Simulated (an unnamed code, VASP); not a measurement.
# InP in two plane-wave programs, part 2 of 2

Wanted: the spread between two codes on one cell, functional and k mesh. Of the first pair: The structure shown is the end of the unnamed-code relaxation below.

VASP 6.6.1 and the unnamed code.

So far. Step 3 (VASP: single point, LDA, cell relaxed in part, pair 1): The run ends at a pressure of 0.58 GPa.

## (6) VASP: single point, LDA, cell relaxed in part, pair 2 (continued)

Level of this step: LDA; plane waves and PAW (P, In_d) (VASP).

Numbers of over 12 decimals in the logs are rounded to 6 here.

From OUTCAR (step 6):

```text
  Total        0.0070544      0.0070544      0.1864113      0.0000000      0.0000000      0.0000000
  in kB        0.2291448      0.2291448      6.0551521      0.0000000      0.0000000      0.0000000
  external PRESSURE =       2.1711472 kB  Pullay stress =       0.0000000 kB

 POSITION                                       TOTAL-FORCE (eV/Angst)
 -----------------------------------------------------------------------------------
      4.38612      4.38612      4.32653         0.000000      0.000000      0.000000
      0.00000      0.00000      0.00000        -0.000000     -0.000000     -0.000000
 -----------------------------------------------------------------------------------
    total drift:                                0.000000      0.000000      0.000000

  FREE ENERGIE OF THE ION-ELECTRON SYSTEM (eV)
  ---------------------------------------------------
  free  energy   TOTEN  =        -9.6737926525 eV

  energy  without entropy=       -9.6737926525  energy(sigma->0) =       -9.67379265

[... 1 part as in an earlier step ...]

[... 2 further parts left out ...]
[key lines of the parts left out:]
E-fermi :   5.5655
```

The run ends at a pressure of 0.22 GPa.

## (7) Side by side

The two programs side by side:

| quantity | unnamed code | VASP | difference |
| --- | --- | --- | --- |
| pressure (GPa) | 0.19 | 0.22 | -0.02 |
| gap on the k mesh (eV) | 0.546 | 0.577 | -0.031 |

A gap on the mesh is an upper bound, since the band edges may lie between its points.

## (8) the unnamed code: relaxation, LDA

The two programs are compared at the cell with which this relaxation starts, whose forces are those of its first step. The cell compared in this pair holds 48.28 Å³, against 49.32 Å³ for the pair before.

The structure compared here is the start of the unnamed-code relaxation; VASP solves that cell, so the two are compared at the walk's first step.

Input file input.yaml:

```yaml
crystal:
  lattice:
    - [-0.0593279168, 2.8562789208, 2.9603934358]
    - [2.8562789208, -0.0593279168, 2.9603934358]
    - [2.7969510039, 2.7969510039, 0.0]
  atoms:
    - { symbol: P, position: [0.7472842472, 0.7472842472, 0.7527157528] }
    - { symbol: In, position: [0.0027157528, 0.0027157528, -0.0027157528] }
  conventional_axes: [[0, 0, 1], [1, -1, 0], [1, 1, -1]]
kpoints:
  mp_grid: { grid: [20, 20, 20] }
hamiltonian:
  xc: lda
  pseudopotentials: { kind: paw, paw: { folder: soft_1 }, xc_functional: pbe }
scf:
  occupations: { method: gaussian, width: 0.02 }
output:
  forces: true
  stress: true
  eigenvalues: true
relax:
  adjacent_minimum: "off"
  f_tol: 0.001
  max_steps: 60
  cell: { stress_tol: 0.01, fix: [a, angles] }
```

Launch:

```
dft run input.yaml --threads 4 --pin off --max-ram 10240MiB --backend cpu --events-out ev --progress --plain --runs-dir out
```

What it wrote:

```text
[...]
Crystal: 2 atoms, lattice volume = 48.283 Å³
Basis set: ecut = 420 eV, 929 PW (Γ)
Bands: 13, of which v1, the nominal top of the filled ones, is band 9 counted from 1 (8 counted from 0)
Symmetry: 4 space group operations
[...]
k-points: 1166 of 8000 (time reversal used)
[...]
--- Relaxed structure (3 steps of the walk, 3 accepted, 1 SCFs on fresh bases) ---
[...]
cell:  # Å, volume = 48.5459 Å³
    - [-0.059821, 2.856772, 2.975514]
    - [2.856772, -0.059821, 2.975514]
    - [2.7969510039, 2.7969510039, -4.723956201847867e-11]
  atoms:
    - { symbol: P, position: [0.746355, 0.746355, 0.753645] }
    - { symbol: In, position: [0.00364459, 0.00364459, -0.00364459] }
[key lines of the parts left out:]
SCF converged after 6 iterations
Free energy (F): -6183.580767 eV
Fermi energy:    7.677166 eV
P = ⅓ Tr σ = 1.3135 GPa (13.135 kbar)
```

The job ended after 71 s (4 threads of Arm Neoverse V2, shared host; peak memory 1.1 GiB).

## (9) VASP: single point, LDA, start cell, pair 3

The same cell, functional (in two slightly different forms), mesh and smearing now go to VASP, with its own data sets.

Input file INCAR:

```
SYSTEM = InP
PREC = Accurate
ENCUT = 400
EDIFF = 1E-06
NELM = 120
ISMEAR = 0
SIGMA = 0.02
LREAL = .FALSE.
ALGO = Normal
GGA = CA
NBANDS = 15
LORBIT = 11
LWAVE = .FALSE.
LCHARG = .FALSE.
ISIF = 2
LASPH = .TRUE.
GGA_COMPAT = .FALSE.
EFERMI = MIDGAP
KPAR = 2
```

Input file POSCAR:

```
InP
1.0
   -0.0593280000      2.8562790000      2.9603930000
    2.8562790000     -0.0593280000      2.9603930000
    2.7969510000      2.7969510000      0.0000000000
P In
1 1
Direct
    0.7472843977      0.7472843977      0.7527157811
    0.0027156867      0.0027156867      0.9972843133
```

Input file KPOINTS:

```
Automatic mesh
0
Gamma
20 20 20
0 0 0
```

PAW data sets: P and In_d (LDA family, release 64).

Launch:

```
mpirun -np 2 vasp_std
```

What it wrote:

```text
[... set-up lines as in an earlier step ...]
 entering main loop
       N       E                     dE             d eps       ncg     rms          rms(c)
DAV:   1     0.102462112888E+03    0.10246E+03   -0.73428E+03 35405   0.113E+03
DAV:   2    -0.326934530211E+01   -0.10573E+03   -0.10169E+03 38396   0.280E+02
DAV:   3    -0.992876527832E+01   -0.66594E+01   -0.66253E+01 45333   0.746E+01
DAV:   4    -0.100994640979E+02   -0.17070E+00   -0.17064E+00 44606   0.130E+01
[...]
DAV:  11    -0.964881859839E+01   -0.25419E-05   -0.36078E-05 55130   0.966E-02    0.712E-02
DAV:  12    -0.964881591787E+01    0.26805E-05   -0.58932E-06 44143   0.200E-02    0.122E-02
DAV:  13    -0.964881590898E+01    0.88901E-08   -0.53337E-07 26450   0.424E-03
   1 F= -.96488159E+01 E0= -.96488159E+01  d E =-.180791E-70
```

From OUTCAR (step 9):

```text
  Total        0.7123522      0.7123522      0.2050831      0.6963689      0.0000000      0.0000000
  in kB       23.6380768     23.6380768      6.8053010     23.1077011      0.0000000      0.0000000
  external PRESSURE =      18.0271515 kB  Pullay stress =       0.0000000 kB

 POSITION                                       TOTAL-FORCE (eV/Angst)
 -----------------------------------------------------------------------------------
      4.19543      4.19543      4.42451         0.000000      0.000000     -0.102851
      2.79695      2.79695      0.01608        -0.000000     -0.000000      0.102851
 -----------------------------------------------------------------------------------
    total drift:                               -0.000100     -0.000100     -0.000232

  FREE ENERGIE OF THE ION-ELECTRON SYSTEM (eV)
  ---------------------------------------------------
  free  energy   TOTEN  =        -9.6488159090 eV

  energy  without entropy=       -9.6488159090  energy(sigma->0) =       -9.64881591

[... 3 further parts left out ...]
[key lines of the parts left out:]
E-fermi :   5.9288
```

The run ends at a pressure of 1.80 GPa, with forces up to 0.10 eV/Å.

## (10) Side by side

What differs besides the data sets and the points named for the pairs above, as far as they apply: the cutoff is 420 eV in the unnamed code and 400 eV in VASP. Total energies have different zeros and are not compared.

Forces (eV/Å; atoms numbered as in POSCAR):

| atom | unnamed code x, y, z | VASP x, y, z |
| --- | --- | --- |
| P1 | 0.000, 0.000, -0.103 | 0.000, 0.000, -0.103 |
| In2 | 0.000, 0.000, 0.103 | 0.000, 0.000, 0.103 |

The forces differ by 0.1 meV/Å r.m.s., which is 0.2 % of the r.m.s. force of 0.059 eV/Å (both taken over all components).

## (11) Outcome

```yaml
difference_in_gap_on_the_k_mesh_single_point_lda_cell_relaxed_in_part_pair_1: -0.031 eV
difference_in_gap_on_the_k_mesh_single_point_lda_cell_relaxed_in_part_pair_2: -0.031 eV
r_m_s_force_difference_single_point_lda_start_cell_pair_3: 0.12 meV/Å
```

The difference in gap on the k mesh is -0.031 eV (single point, LDA, cell relaxed in part, pair 1), within the 0.08 eV picked in this series as the mark of a large difference. 6 further pairs of this series are not shown here. Such differences can come from data sets, numerical settings and the points named under the comparisons, not from the functional's error against experiment.

[Lines on the potential files, build, host, timing and source positions are cut from VASP's logs without a mark.]

[Logs are printed without paths, hosts, clocks, repeated set-up lines and the standing remarks that a program may print on its own settings, such as how far it seeks lower states.]

[Hosts, paths, dates, database ids (printed as entryN), source tags and the programs' standing remarks are cut or masked in the printed files.]

[VASP runs that did not converge can be left out without a line of their own.]
